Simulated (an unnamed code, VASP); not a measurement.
# Cross-check of TlBi2 between VASP and the unnamed code, part 2 of 2

Wanted: the spread between two codes on one cell, functional and k mesh.  The cell comes out of the VASP series on this material, whose earlier steps may have relaxed, scaled or displaced it; both programs get it as it stands.

VASP 6.6.1 and the unnamed code.

So far: The structure; the unnamed code: relaxation of cell and atoms, PBEsol, spin-orbit coupling; VASP: relaxation of cell and atoms, PBEsol, spin-orbit coupling.

## (3) VASP: relaxation of cell and atoms, PBEsol, spin-orbit coupling (continued)

Level of this step: PBEsol, spin-orbit coupling; plane waves and PAW (Bi_d, Tl_d) (VASP).

Numbers of over 12 decimals in the logs are rounded to 6 here.

Parts of OUTCAR (step 3):

```text
ion  position               nearest neighbor table
   1  0.333  0.667  0.500-   2 3.28   2 3.28   2 3.28   3 3.68   3 3.68   3 3.68   3 3.68   3 3.68
                             3 3.68
   2  0.667  0.333  0.500-   1 3.28   1 3.28   1 3.28   3 3.68   3 3.68   3 3.68   3 3.68   3 3.68
                             3 3.68
   3  0.000  0.000  0.000-   1 3.68   2 3.68   1 3.68   2 3.68   2 3.68   2 3.68   1 3.68   1 3.68
                             2 3.68   2 3.68   1 3.68   1 3.68

  LATTYP: Found a hexagonal cell.
 ALAT       =     5.6777571328
 C/A-ratio  =     0.5876838830

 Subroutine GETGRP returns: Found 24 space group operations
 (whereof 24 operations were pure point group operations)

The static configuration has the point symmetry D_6h.

 Found     35 irreducible k-points:

   k-points           NKPTS =     35   k-points in BZ     NKDIM =     35   number of bands    NBANDS=     54

   dimension x,y,z NGX =    40 NGY =   40 NGZ =   24
   dimension x,y,z NGXF=    80 NGYF=   80 NGZF=   48

   ENCUT  =  450.0 eV  33.07 Ry    5.75 a.u.   9.82  9.82  5.77*2*pi/ulx,y,z

   NELECT =      43.0000    total number of electrons

 k-points in reciprocal lattice and weights: Automatic mesh
   0.00000000  0.00000000  0.00000000       0.003
   0.16666667  0.00000000  0.00000000       0.021
   0.33333333  0.00000000  0.00000000       0.021
   0.50000000  0.00000000  0.00000000       0.010
   0.16666667  0.16666667  0.00000000       0.021
   0.33333333  0.16666667  0.00000000       0.042
   0.33333333  0.33333333  0.00000000       0.007
   0.00000000  0.00000000  0.12500000       0.007
   0.16666667  0.00000000  0.12500000       0.042
[...]
0.33333333  0.16666667  0.50000000       0.042
   0.33333333  0.33333333  0.50000000       0.007

 average (electrostatic) potential at core
       1-103.3924       2-103.3924       3 -82.3039

 E-fermi :   7.0019

 k-point     1 :       0.0000    0.0000    0.0000
  band No.  band energies     occupation
    ...
     40       4.3059      1.00000
     41       4.5652      1.00000
     42       4.5652      1.00000
     43       5.4564      1.00000
     44       5.4564      1.00000
     45       9.3945     -0.00000
     46       9.3945     -0.00000
     47      12.3866      0.00000
     48      12.3866      0.00000
     49      12.7038      0.00000
    ...

 k-point     2 :       0.1667    0.0000    0.0000
  band No.  band energies     occupation
    ...
     40       3.8358      1.00000
     41       5.8745      1.00000
     42       5.8745      1.00000
     43       6.4291      1.00000
     44       6.4291      1.00000
     45       9.5107     -0.00000
     46       9.5107     -0.00000
     47      11.5167      0.00000
     48      11.5167      0.00000
     49      12.4598      0.00000
    ...

 k-point     3 :       0.3333    0.0000    0.0000
  band No.  band energies     occupation
    ...
     36       0.0155      1.00000
     37       2.5898      1.00000
     38       2.5898      1.00000
     39       4.7646      1.00000
     40       4.7646      1.00000
     41       7.3991     -0.00058
     42       7.3991     -0.00058
     43       8.1248     -0.00000
     44       8.1248     -0.00000
     45       9.3371     -0.00000
    ...

  Total        0.0074613      0.0074613      0.0101991      0.0000000      0.0000000      0.0000000
  in kB        0.1285906      0.1285906      0.1757748      0.0000000      0.0000000      0.0000000
  external PRESSURE =       0.1443186 kB  Pullay stress =       0.0000000 kB

  energy-cutoff  :      450.00
  volume of cell :       92.96
      direct lattice vectors                 reciprocal lattice vectors
     5.673945162  0.000000000 -0.000000000     0.176244213  0.101754644 -0.000000000
    -2.836972581  4.913780650  0.000000000    -0.000000000  0.203509288  0.000000000
     0.000000000  0.000000000  3.334375775     0.000000000  0.000000000  0.299906210

 POSITION                                       TOTAL-FORCE (eV/Angst)
 -----------------------------------------------------------------------------------
     -0.00000      3.27585      1.66719        -0.000000      0.000000      0.000000
      2.83697      1.63793      1.66719         0.000000     -0.000000     -0.000000
      5.67395      0.00000      3.33438         0.000000      0.000000      0.000000
 -----------------------------------------------------------------------------------
    total drift:                                0.000000     -0.000000      0.000000

  FREE ENERGIE OF THE ION-ELECTRON SYSTEM (eV)
  ---------------------------------------------------
  free  energy   TOTEN  =       -13.2224855646 eV

  energy  without entropy=      -13.2203404199  energy(sigma->0) =      -13.22177052

 reached required accuracy - stopping structural energy minimisation

 Spin-Orbit-Coupling matrix elements
 Ion:    1  E_soc:     -1.7048031
 Ion:    2  E_soc:     -1.7048031
 Ion:    3  E_soc:     -0.5672498

 total charge
# of ion       s       p       d       tot
------------------------------------------
    1        1.534   1.316   9.915  12.765
    2        1.534   1.316   9.915  12.765
    3        1.213   0.336   9.642  11.191
--------------------------------------------------
tot          4.280   2.968  29.472  36.720

 magnetization (x)
# of ion       s       p       d       tot
------------------------------------------
    1       -0.000   0.000   0.000  -0.000
    2       -0.000  -0.000   0.000  -0.000
    3        0.000  -0.000   0.000   0.000
--------------------------------------------------
tot         -0.000  -0.000   0.000  -0.000

 magnetization (y)
# of ion       s       p       d       tot
------------------------------------------
    1        0.000   0.000   0.000   0.000
    2       -0.000   0.000   0.000  -0.000
    3        0.000   0.000   0.000   0.000
--------------------------------------------------
tot          0.000   0.000   0.000   0.000

 magnetization (z)
# of ion       s       p       d       tot
------------------------------------------
    1        0.000   0.000   0.000   0.000
    2        0.000   0.000   0.000   0.000
    3        0.000  -0.000   0.000   0.000
--------------------------------------------------
tot          0.000  -0.000   0.000   0.000

[... 3 further parts left out ...]
```

## (4) Differences

Known differences besides the PAW data sets themselves: spin-orbit coupling enters by fully relativistic files in the unnamed code and inside the spheres in VASP; both relaxations stop at a tolerance, which leaves soft axes loose, and VASP keeps its plane-wave basis; the cutoff is 420 eV in the unnamed code and 450 eV in VASP; the unnamed code makes its cores anew for this functional, VASP keeps those of its PBE data sets; the unnamed code adds a Pulay correction to the stress that steers its cell, VASP none. Total energies have different zeros and are not compared.

The two programs side by side:

| quantity | unnamed code | VASP | difference |
| --- | --- | --- | --- |
| volume (Å³) | 93.12 | 92.96 | +0.17 % |
| edge a after relaxation, in the typed setting (Å) | 5.678 | 5.674 | +0.08 % |
| edge c after relaxation, in the typed setting (Å) | 3.335 | 3.334 | +0.01 % |

The walks stopped with 0.00 GPa left in the unnamed code and 0.01 GPa in VASP; each walk ends within a tolerance, so the volume difference is uncertain by about these residues over the bulk modulus, most in soft cells.

## (5) Outcome

| Property | Result |
| --- | --- |
| difference in volume (relaxation of cell and atoms, PBEsol, spin-orbit coupling) | 0.17 % |

In words: The difference in volume is 0.17 % (relaxation of cell and atoms, PBEsol, spin-orbit coupling), within the 1.2 % picked in this series as the mark of a large difference, as far as the stopping tolerances let one tell. Differences of this kind measure data sets and numerical settings, not the functional's error against experiment.

[Lines on the potential files, build, host, timing and source positions are cut from VASP's logs without a mark.]

[Logs are printed without paths, hosts, clocks, repeated set-up lines and the standing remarks that a program may print on its own settings, such as how far it seeks lower states.]

[Hosts, paths, dates, database ids (printed as entryN), source tags and the programs' standing remarks are cut or masked in the printed files.]
